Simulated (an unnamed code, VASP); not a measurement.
# CuCl in two plane-wave programs

One calculation is typed for both programs; each brings its own data sets. How far apart do they land? Of the first pair: The cell is taken from a series of runs on this material, whose earlier steps may have relaxed, scaled, displaced or heated it; both programs get it as it stands.

Program: the unnamed code. Level of theory: plane waves, with VASP 6.6.1 beside it; PBEsol. Results are calculated unless marked as measured.

**1. The starting structure**

It takes space group P6_3mc (No. 186, hexagonal). Conventional cell: a = 3.717 Å, b = 3.717 Å, c = 6.183 Å, α = 90.00°, β = 90.00°, γ = 120.00°. Cu has 4 Cl at 2.27 to 2.30 Å nearest. Nearest to Cl lie 4 Cu at 2.27 to 2.30 Å. Farther neighbours and most contacts between anions are not listed.

**2. VASP: relaxation of cell and atoms, PBEsol**

The relaxed volume is the usual yardstick between codes: in a stiff, nearly cubic crystal its relative difference is about their pressure difference at one cell divided by the bulk modulus.

Lines of VASP's logs that name or quote its potential files are left out.

Input file INCAR:

```
SYSTEM = CuCl
PREC = Accurate
ENCUT = 600
EDIFF = 1E-07
NELM = 120
ISMEAR = 0
SIGMA = 0.02
LREAL = .FALSE.
ALGO = Normal
GGA = PS
NBANDS = 24
LASPH = .TRUE.
LORBIT = 11
LWAVE = .FALSE.
LCHARG = .FALSE.
ISIF = 3
IBRION = 2
NSW = 80
EDIFFG = -0.005
GGA_COMPAT = .FALSE.
NELMIN = 4
EFERMI = MIDGAP
KPAR = 2
```

Input file POSCAR:

```
CuCl
1.0
    3.7167620000      0.0000000000      0.0000000000
   -1.8583810000      3.2188100000      0.0000000000
    0.0000000000      0.0000000000      6.1833220000
Cu Cl
2 2
Direct
    0.3333331779      0.6666666666      0.0086890186
    0.6666665113      0.3333333332      0.5086890186
    0.3333331779      0.6666666666      0.3763109862
    0.6666665113      0.3333333332      0.8763109862
```

Input file KPOINTS:

```
Automatic mesh
0
Gamma
12 12 6
0 0 0
```

PAW data sets: Cu and Cl (PBE family, release 64).

Launch:

```bash
> mpirun -np 2 vasp_std
```

Numbers of over 12 decimals in the logs are rounded to 6 here.

The log of the run:

```text
[banner, memory and clock lines left out]
running    2 mpi-ranks, on    1 nodes
 distrk:  each k-point on    1 cores,    2 groups
 distr:  one band on    1 cores,    1 groups

 POSCAR found type information on POSCAR CuCl
 POSCAR found :  2 types and       4 ions
|                                                                             |
|               ----> ADVICE to this user running VASP <----                  |
|                                                                             |
|     You enforced a specific xc type in the INCAR file but a different       |
|     [... a line on the potential file left out ...]
|     I HOPE YOU KNOW WHAT YOU ARE DOING!                                     |
|                                                                             |

 LDA part: xc-table for (Slater+PW92), standard interpolation
 POSCAR, INCAR and KPOINTS ok, starting setup
 FFT: planning ... GRIDC
 FFT: planning ... GRID_SOFT
 FFT: planning ... GRID
 WAVECAR not read
 entering main loop
       N       E                     dE             d eps       ncg     rms          rms(c)
DAV:   1     0.323124175404E+03    0.32312E+03   -0.17962E+04  3664   0.213E+03
DAV:   2     0.281434872050E+02   -0.29498E+03   -0.28303E+03  3664   0.389E+02
DAV:   3    -0.129315347393E+02   -0.41075E+02   -0.40370E+02  5312   0.162E+02
DAV:   4    -0.146052068490E+02   -0.16737E+01   -0.16697E+01  4696   0.321E+01
DAV:   5    -0.146761466337E+02   -0.70940E-01   -0.70911E-01  5448   0.602E+00    0.912E+00
DAV:   6    -0.143831184665E+02    0.29303E+00   -0.72206E+00  5448   0.574E+01    0.536E+00
DAV:   7    -0.141268034668E+02    0.25631E+00   -0.20657E+00  4776   0.337E+01    0.281E+00
DAV:   8    -0.141255451764E+02    0.12583E-02   -0.59100E-02  5816   0.180E+00    0.865E-01
DAV:   9    -0.141201749602E+02    0.53702E-02   -0.26233E-02  5680   0.371E+00    0.858E-02
DAV:  10    -0.141205715133E+02   -0.39655E-03   -0.23812E-03  5296   0.362E-01    0.601E-02
DAV:  11    -0.141205916326E+02   -0.20119E-04   -0.12536E-04  5792   0.780E-02    0.215E-02
DAV:  12    -0.141205963889E+02   -0.47563E-05   -0.23466E-05  5696   0.956E-02    0.166E-02
DAV:  13    -0.141205964773E+02   -0.88367E-07   -0.28641E-06  5992   0.327E-02    0.469E-03
DAV:  14    -0.141205964869E+02   -0.95774E-08   -0.16842E-07  3648   0.427E-03
   1 F= -.14120596E+02 E0= -.14120596E+02  d E =-.141206E+02
 curvature:   0.00 expect dE= 0.000E+00 dE for cont linesearch  0.000E+00
 trial: gam= 0.00000 g(F)=  0.511E-06 g(S)=  0.635E-03 ort = 0.000E+00 (trialstep = 0.100E+01)
 search vector abs. value=  0.635E-03
 bond charge predicted
       N       E                     dE             d eps       ncg     rms          rms(c)
DAV:   1    -0.141335233794E+02   -0.12927E-01   -0.22094E-01  4280   0.839E+00    0.874E-01
DAV:   2    -0.141243735527E+02    0.91498E-02   -0.10929E-01  4328   0.733E+00    0.278E-01
DAV:   3    -0.141212781821E+02    0.30954E-02   -0.18472E-02  4472   0.337E+00    0.149E-01
DAV:   4    -0.141209938462E+02    0.28434E-03   -0.12135E-03  5720   0.290E-01    0.811E-02
DAV:   5    -0.141209479066E+02    0.45940E-04   -0.63844E-05  5992   0.175E-01    0.483E-02
DAV:   6    -0.141209159494E+02    0.31957E-04   -0.38915E-05  5848   0.924E-02    0.805E-03
DAV:   7    -0.141209163731E+02   -0.42371E-06   -0.44733E-06  4752   0.160E-02    0.582E-03
DAV:   8    -0.141209165647E+02   -0.19163E-06   -0.24973E-07  3712   0.760E-03    0.341E-03
DAV:   9    -0.141209166135E+02   -0.48767E-07   -0.44023E-07  3840   0.185E-02
   2 F= -.14120917E+02 E0= -.14120917E+02  d E =-.320127E-03
 trial-energy change:   -0.000320  1 .order   -0.000328   -0.000635   -0.000021
 step:   1.0367(harm=  1.0337)  dis= 0.00008  next Energy=   -14.120917 (dE=-0.321E-03)
 reached required accuracy - stopping structural energy minimisation
```

OUTCAR, selected parts (step 2):

```text
ion  position               nearest neighbor table
   1  0.333  0.667  0.009-   3 2.27   4 2.30   4 2.30   4 2.30
   2  0.667  0.333  0.509-   4 2.27   3 2.30   3 2.30   3 2.30
   3  0.333  0.667  0.376-   1 2.27   2 2.30   2 2.30   2 2.30
   4  0.667  0.333  0.876-   2 2.27   1 2.30   1 2.30   1 2.30

  LATTYP: Found a hexagonal cell.
 ALAT       =     3.7167620000
 C/A-ratio  =     1.6636314082

 Subroutine GETGRP returns: Found 12 space group operations
 (whereof  6 operations were pure point group operations)

The static configuration has the point symmetry C_3v.
 The point group associated with its full space group is C_6v.

 Found     76 irreducible k-points:

   k-points           NKPTS =     76   k-points in BZ     NKDIM =     76   number of bands    NBANDS=     24

   dimension x,y,z NGX =    30 NGY =   30 NGZ =   50
   dimension x,y,z NGXF=    60 NGYF=   60 NGZF=  100

   ENCUT  =  600.0 eV  44.10 Ry    6.64 a.u.   7.42  7.42 12.35*2*pi/ulx,y,z

   NELECT =      36.0000    total number of electrons

 k-points in reciprocal lattice and weights: Automatic mesh
   0.00000000  0.00000000  0.00000000       0.001
   0.08333333  0.00000000  0.00000000       0.007
   0.16666667  0.00000000  0.00000000       0.007
   0.25000000  0.00000000  0.00000000       0.007
   0.33333333  0.00000000  0.00000000       0.007
   0.41666667 -0.00000000  0.00000000       0.007
   0.50000000  0.00000000  0.00000000       0.003
   0.08333333  0.08333333  0.00000000       0.007
   0.16666667  0.08333333  0.00000000       0.014
[...]
0.33333333  0.25000000  0.50000000       0.014
   0.33333333  0.33333333  0.50000000       0.002

 average (electrostatic) potential at core
       1 -65.4585       2 -65.4585       3 -92.8790       4 -92.8790

 E-fermi :   4.6894

 k-point     1 :       0.0000    0.0000    0.0000
  band No.  band energies     occupation
    ...
     14       3.7125      2.00000
     15       3.7125      2.00000
     16       4.3329      2.00000
     17       4.3949      2.00000
     18       4.3949      2.00000
     19       4.9839      0.00000
     20       7.2978      0.00000
     21      11.0692      0.00000
     22      11.1676      0.00000
     23      11.1676      0.00000
    ...

 k-point     2 :       0.0833    0.0000    0.0000
  band No.  band energies     occupation
    ...
     14       3.6172      2.00000
     15       3.6665      2.00000
     16       4.2022      2.00000
     17       4.3047      2.00000
     18       4.3638      2.00000
     19       5.3258      0.00000
     20       7.5489      0.00000
     21      10.8098      0.00000
     22      11.2439      0.00000
     23      11.2797      0.00000
    ...

 k-point     3 :       0.1667    0.0000    0.0000
  band No.  band energies     occupation
    ...
     14       3.4055      2.00000
     15       3.5467      2.00000
     16       3.9397      2.00000
     17       4.2084      2.00000
     18       4.2739      2.00000
     19       5.9786      0.00000
     20       8.1184      0.00000
     21      10.1460      0.00000
     22      11.1203      0.00000
     23      11.4367      0.00000
    ...

  Total        0.0064037      0.0064037      0.0002894      0.0000000      0.0000000      0.0000000
  in kB        0.1380320      0.1380320      0.0062374      0.0000000      0.0000000      0.0000000
  external PRESSURE =       0.0941005 kB  Pullay stress =       0.0000000 kB

  energy-cutoff  :      600.00
  volume of cell :       74.33
      direct lattice vectors                 reciprocal lattice vectors
     3.722506788  0.000000000  0.000000000     0.268636179  0.155097185  0.000000000
    -1.861253394  3.223785131  0.000000000    -0.000000000  0.310194371  0.000000000
     0.000000000 -0.000000000  6.193812918     0.000000000  0.000000000  0.161451438

 POSITION                                       TOTAL-FORCE (eV/Angst)
 -----------------------------------------------------------------------------------
     -0.00000      2.14919      0.05390         0.000000      0.000000      0.001440
      1.86125      1.07460      3.15080         0.000000     -0.000000      0.001440
     -0.00000      2.14919      2.33072        -0.000000      0.000000     -0.001440
      1.86125      1.07460      5.42763         0.000000     -0.000000     -0.001440
 -----------------------------------------------------------------------------------
    total drift:                                0.001203     -0.000034      0.002079

  FREE ENERGIE OF THE ION-ELECTRON SYSTEM (eV)
  ---------------------------------------------------
  free  energy   TOTEN  =       -14.1209166135 eV

  energy  without entropy=      -14.1209166135  energy(sigma->0) =      -14.12091661

 reached required accuracy - stopping structural energy minimisation

 total charge
# of ion       s       p       d       tot
------------------------------------------
    1        0.302   0.299   9.376   9.976
    2        0.302   0.299   9.376   9.976
    3        1.575   3.484   0.000   5.058
    4        1.575   3.484   0.000   5.058
--------------------------------------------------
tot          3.753   7.565  18.751  30.070

[... 3 further parts left out ...]
```

This run has no spin polarisation, so a moment on Cu, if there is one, isn't seen. The run keeps the 12 symmetry operations of its start, so it cannot find a distortion of lower symmetry.

**3. The unnamed code: relaxation of cell and atoms, PBEsol**

The unnamed code runs on its PAW soft_1 files.

The same cell, functional, mesh and smearing now go to the unnamed code, which takes its cutoff from its data sets.

Input file input.yaml:

```yaml
crystal:
  lattice:
    - [3.716761596, 0.0, 0.0]
    - [-1.858380798, 3.2188099619, 0.0]
    - [0.0, 0.0, 6.1833216821]
  atoms:
    - { symbol: Cu, position: [0.3333333333, 0.6666666667, 0.0086890026] }
    - { symbol: Cu, position: [0.6666666667, 0.3333333333, 0.5086890026] }
    - { symbol: Cl, position: [0.3333333333, 0.6666666667, 0.3763109974] }
    - { symbol: Cl, position: [0.6666666667, 0.3333333333, 0.8763109974] }
kpoints:
  mp_grid: { grid: [12, 12, 6] }
hamiltonian:
  xc: pbesol
  pseudopotentials: { kind: paw, paw: { folder: soft_1 }, xc_functional: pbe }
scf:
  occupations: { method: gaussian, width: 0.02 }
output:
  forces: true
  stress: true
  eigenvalues: true
  write_density: true
  write_potential: true
  elf: true
  volumetric_format: npy
relax:
  adjacent_minimum: "off"
  f_tol: 0.005
  max_steps: 80
  cell: { stress_tol: 0.05 }
```

Launch:

```bash
> dft run input.yaml --threads 4 --pin off --max-ram 10240MiB --backend cpu --events-out ev --progress --plain --runs-dir out
```

The log of the run:

```text
Engine: dft, aarch64-unknown-linux-gnu
Pseudopotentials: kind: paw
Pseudopotential: Cu, paw, valence charge 19, recommended cutoff 420 eV (normal), soft_1/Cu.paw
Pseudopotential: Cl, paw, valence charge 7, recommended cutoff 420 eV (normal), soft_1/Cl.paw
Functional definition: PBEsol
  exchange = pbesol_x
  correlation = pbesol_c
Crystal: 4 atoms, lattice volume = 73.974 Å³
Basis set: ecut = 420 eV, 1425 PW (Γ), exchange–correlation on 50×50×90 points (8 copies of the dense FFT grid, shifted against one another)
Bands: 32, of which v1, the nominal top of the filled ones, is band 26 counted from 1 (25 counted from 0)
Symmetry: 12 space group operations
Space group: P63mc (ITA 186), of the structure as read, at distance tolerance 4.2e-5 Å
k-points: 76 of 864 (time reversal used)
Non-local potential: Cu, projectors of the file, l = 0: 3, l = 1: 2, l = 2: 3, l = 3: 1
Non-local potential: Cl, projectors of the file, l = 0: 2, l = 1: 2, l = 2: 1
PAW form: soft (Blöchl's): semilocal exchange-correlation on the pseudo side does not see the compensation charge
PAW frozen core: Cu, regenerated for the run's functional, and the local potential with it (the file was generated under x = pbe(κ = 0.804, μ = 0.219515), c = pbe(β = 0.066725))
PAW frozen core: Cl, regenerated for the run's functional, and the local potential with it (the file was generated under x = pbe(κ = 0.804, μ = 0.219515), c = pbe(β = 0.066725))
PAW one-centre angular grid: Cu, 590 points (default); XC on 64 Gauss nodes
PAW one-centre angular grid: Cl, 110 points (default); XC on 64 Gauss nodes
Initial density: superposition of atomic densities (chi_scale 0.1, normalization cell, long waves kept (reshape's long-wave potential 0.00 eV rms))
Initial wavefunctions: pseudopotential atomic-orbital guess
Functional: x = pbesol(κ = 0.804, μ = 0.123457), c = pbesol(β = 0.046)
SCF iter   1: F=—  HF=-15302.089147 eV  |F-HF|=—  |Δ(HF+E_count)|=         —  Δρ=9.45e-2  dr2=5.79e0  ethr=3.10e-3  ⟨swp⟩=7.4  Hψ=11341  notcnv=0
preconditioner: auto → Resta (q_TF=auto, 2.573 Å⁻¹)  ε∞=6.7  [insulator: Δε(μ)=1.725 eV  Ē_g=10.854 eV  σ=0.020 eV  W_gap=1.00  n_scr=22 (ndim 8)  ℏωp=25.9 eV  f_vac=0.069  D(μ)=0.00/eV (n_scr^D=0)  ε∞_Penn≈6.7]
SCF iter   2: F=—  HF=-15300.992559 eV  |F-HF|=—  |Δ(HF+E_count)|=    1.10e0  Δρ=6.11e-2  dr2=1.05e0  ethr=3.10e-3  ⟨swp⟩=3.0  Hψ=5637  notcnv=0  defer=144
SCF iter   3: F=—  HF=-15300.625395 eV  |F-HF|=—  |Δ(HF+E_count)|=   3.67e-1  Δρ=1.71e-2  dr2=2.96e-1  ethr=2.01e-3  ⟨swp⟩=2.0  Hψ=5176  notcnv=0  defer=144
SCF iter   4: F=—  HF=-15300.604741 eV  |F-HF|=—  |Δ(HF+E_count)|=   2.07e-2  Δρ=1.10e-2  dr2=3.31e-2  ethr=5.69e-4  ⟨swp⟩=3.0  Hψ=4208  notcnv=0  defer=144
SCF iter   5: F=—  HF=-15300.646867 eV  |F-HF|=—  |Δ(HF+E_count)|=   4.21e-2  Δρ=4.83e-3  dr2=1.95e-2  ethr=6.37e-5  ⟨swp⟩=2.2  Hψ=3897  notcnv=0  defer=144
SCF iter   6: F=—  HF=-15300.644191 eV  |F-HF|=—  |Δ(HF+E_count)|=   2.68e-3  Δρ=3.19e-3  dr2=5.89e-3  ethr=3.76e-5  ⟨swp⟩=2.0  Hψ=3343  notcnv=0  defer=144
SCF iter   7: F=—  HF=-15300.643317 eV  |F-HF|=—  |Δ(HF+E_count)|=   8.74e-4  Δρ=4.39e-4  dr2=9.47e-5  ethr=1.13e-5  ⟨swp⟩=2.0  Hψ=3360  notcnv=0  defer=144
SCF iter   8: F=—  HF=-15300.643357 eV  |F-HF|=—  |Δ(HF+E_count)|=   4.01e-5  Δρ=9.11e-5  dr2=5.18e-6  ethr=1.82e-7  ⟨swp⟩=2.0  Hψ=3509  notcnv=0  defer=144
SCF iter   9: F=—  HF=-15300.643361 eV  |F-HF|=—  |Δ(HF+E_count)|=   3.18e-6  Δρ=1.81e-5  dr2=2.71e-7  ethr=9.96e-9  ⟨swp⟩=2.0  Hψ=3563  notcnv=0  defer=144
SCF iter  10: F=-15300.643361 eV  HF=-15300.643361 eV  |F-HF|=3.18e-9  |Δ(HF+E_count)|=   7.91e-8  Δρ=5.64e-6  dr2=2.24e-8  ethr=1.92e-10  ⟨swp⟩=15.4  Hψ=18719  notcnv=0
SCF 1 converged in 10 iterations: F = -15300.643361 eV  dr2 = 2.24e-8
  greatest PAW one-centre occupation: 1.000 electrons in one spin orbital (limit 2), on the Cu atom at site 1 (counted from 0), in its partial waves of l = 0
relax step   1: F+E_penalty+E_count = -15300.64336062 eV  Δ(F+E_penalty+E_count) = +0.000e0 eV  max|allowed force component| = 2.596e-4 eV/Å  Δτ_max = 0.0000 Å  P = -0.001 GPa  Ω = 73.974 Å³  (10 SCF iters, dr2 threshold 1.00e-7 eV, accepted)
Initial density: handed on by an earlier stage of this run
Initial wavefunctions: pseudopotential atomic-orbital guess (no wavefunctions were taken with the density)
iter 1 solved again at ethr=2.62e-6 eV; its pass at ethr=3.10e-3 eV (dr2=1.36e-3 eV) is discarded
SCF iter   1: F=—  HF=-15300.643354 eV  |F-HF|=—  |Δ(HF+E_count)|=         —  Δρ=1.55e-5  dr2=1.22e-7  ethr=2.62e-6  ⟨swp⟩=3.0  Hψ=17132  notcnv=0
eigensolver tolerance schedule: the retry pair's looser diagonalisation over-reported the residual by 11159.15 of it (diagonalisation noise at an unbounded share of the residual, at the tolerance the schedule requests for it); recorded, not acted on — ethr = c·dr2/N_el stays at c = 1.0e-1
preconditioner: auto → Resta (q_TF=auto, 2.573 Å⁻¹)  ε∞=7.8  [insulator: Δε(μ)=0.597 eV  Ē_g=9.934 eV  σ=0.020 eV  W_gap=1.00  n_scr=22 (ndim 8)  ℏωp=25.9 eV  f_vac=0.111  D(μ)=0.00/eV (n_scr^D=0)  ε∞_Penn≈7.8]
SCF iter   2: F=—  HF=-15300.643361 eV  |F-HF|=—  |Δ(HF+E_count)|=   6.23e-6  Δρ=1.74e-5  dr2=1.18e-7  ethr=2.35e-10  ⟨swp⟩=3.6  Hψ=5834  notcnv=0
SCF iter   3: F=—  HF=-15300.643361 eV  |F-HF|=—  |Δ(HF+E_count)|=   3.18e-8  Δρ=2.45e-6  dr2=4.90e-9  ethr=2.27e-10  ⟨swp⟩=2.0  Hψ=3208  notcnv=0
SCF iter   4: F=—  HF=-15300.643361 eV  |F-HF|=—  |Δ(HF+E_count)|=   2.87e-9  Δρ=1.40e-6  dr2=2.24e-9  ethr=9.43e-12  ⟨swp⟩=2.2  Hψ=3653  notcnv=0
SCF iter   5: F=—  HF=-15300.643361 eV  |F-HF|=—  |Δ(HF+E_count)|=   2.97e-9  Δρ=2.56e-7  dr2=5.13e-11  ethr=4.31e-12  ⟨swp⟩=2.0  Hψ=3628  notcnv=0
SCF iter   6: F=-15300.643361 eV  HF=-15300.643361 eV  |F-HF|=7.28e-12  |Δ(HF+E_count)|=  5.82e-11  Δρ=2.62e-7  dr2=3.22e-11  ethr=1.00e-12  ⟨swp⟩=6.1  Hψ=11098  notcnv=0
SCF 2 converged in 6 iterations: F = -15300.643361 eV  dr2 = 3.22e-11
  greatest PAW one-centre occupation: 1.000 electrons in one spin orbital (limit 2), on the Cu atom at site 0 (counted from 0), in its partial waves of l = 0
relax step   2: F+E_penalty+E_count = -15300.64336063 eV  Δ(F+E_penalty+E_count) = -8.267e-9 eV  max|allowed force component| = 2.664e-4 eV/Å  Δτ_max = 0.0000 Å  P = -0.001 GPa  Ω = 73.974 Å³  stress off target by 3.54e-3 GPa  SCF on the basis re-selected at this cell (its energy is not comparable with the rows above)  (6 SCF iters)
basis re-selected at this cell: Δ(F+E_penalty+E_count) = -8.267e-9 eV, ΔP = -0.000 GPa vs the last step (what re-selecting the basis moved, of the pressure what is left beyond the Pulay correction that the steps carried, after the strain that the cell walked since its last selection, with what the two solves' SCF thresholds leave and, on support functions, any second-order correction that the steps lacked; it is no m [...]
SCF converged after 6 iterations
Free energy (F): -15300.643361 eV
Harris-Foulkes:  -15300.643361 eV  (|F-HF|=7.28e-12)
Internal energy: -15300.643361 eV  (E = F + TS)
E sigma→0 (E₀):  -15300.643361 eV
Fermi energy:    8.332053 eV
--- Per-component energies (eV) ---
  E_band       = -1013.004345
  E_kinetic    = 827.309231
  E_local      = -12417.865341  (includes V_loc(G=0)·N_el)
  E_nonlocal   = 1877.048988
  E_hartree    = 5312.868077
  E_xc         = -345.842199
  E_vxc        = -404.640631  (∫ρ·V_xc dr)
  E_paw        = -4860.250321  (= ΣΔE_a)
  E_vpaw       = -1520.594000  (= ΣTr[D̂ρ^β])
  E_aug_tail   = 0.002023  (compensation charges beyond the density's cutoff)
  E_ewald      = -5694.483088
  E_core_change = 0.569270  (= ΣΔE_core)
  E_smearing   = -0.000000  (= −TS)
  E_closure    = -0.000000  (closes the sum)
  Σ components = -15300.643361   (vs F -15300.643361, Δ=0.00e0)
--- Forces (eV/Å), atoms counted from 1 ---
  atom   1  Cu     0.00000000     0.00000000     0.00026668
  atom   2  Cu     0.00000000    -0.00000000     0.00026668
  atom   3  Cl     0.00000000    -0.00000000    -0.00026614
  atom   4  Cl    -0.00000000     0.00000000    -0.00026614
  max |Σ_I F_I| component: 1.09e-6 eV/Å
--- Stress (GPa, compression-positive) ---
       -0.003355       0.000000       0.000000
        0.000000      -0.003355       0.000000
        0.000000       0.000000       0.003537
  P = ⅓ Tr σ = -0.0011 GPa (-0.011 kbar)
--- Band table (eV; the first three rows and the last of 76) ---
  k-point 0: bands = [... 22 lower, 7.3416, 7.9700, 8.0335, 8.0335, 8.6302, 10.9206, 14.5873, 14.6898, ... 2 higher]
  k-point 1: bands = [... 22 lower, 7.3792, 7.7190, 7.9803, 7.9803, 9.0424, 10.8960, 14.3721, 14.7115, ... 2 higher]
  k-point 2: bands = [... 22 lower, 7.4901, 7.4901, 7.8393, 7.8393, 9.7618, 10.7732, 13.9941, 14.2413, ... 2 higher]
  k-point 75: bands = [... 22 lower, 6.6989, 6.6989, 7.0943, 7.0943, 12.4772, 12.4772, 13.5367, 13.5367, ... 2 higher]
--- Relaxed structure (1 steps of the walk, 1 accepted, 1 SCFs on fresh bases) ---
  F+E_penalty+E_count = -15300.64336063 eV   max|allowed force component| = 2.664e-4 eV/Å   (the final SCF, on the basis selected at the relaxed cell)
  cell:  # Å, volume = 73.9745 Å³
    - [3.716762, 0.0, 0.0]
    - [-1.858381, 3.218810, 0.0]
    - [0.0, 0.0, 6.1833216821]
  atoms:
    - { symbol: Cu, position: [0.333333, 0.666667, 0.0086890026] }
    - { symbol: Cu, position: [0.666667, 0.333333, 0.508689] }
    - { symbol: Cl, position: [0.333333, 0.666667, 0.376311] }
    - { symbol: Cl, position: [0.666667, 0.333333, 0.876311] }
```

It took 13 s on 4 threads of Arm Neoverse V1, shared host; peak memory 0.45 GiB.

[end of part 1 of 2]

[Lines on the potential files, build, host, timing and source positions are cut from VASP's logs without a mark.]

[Logs are printed without paths, hosts, clocks, repeated set-up lines and the standing remarks that a program may print on its own settings, such as how far it seeks lower states.]

[Hosts, paths, dates, database ids (printed as entryN), source tags and the programs' standing remarks are cut or masked in the printed files.]

[VASP runs that did not converge can be left out without a line of their own.]
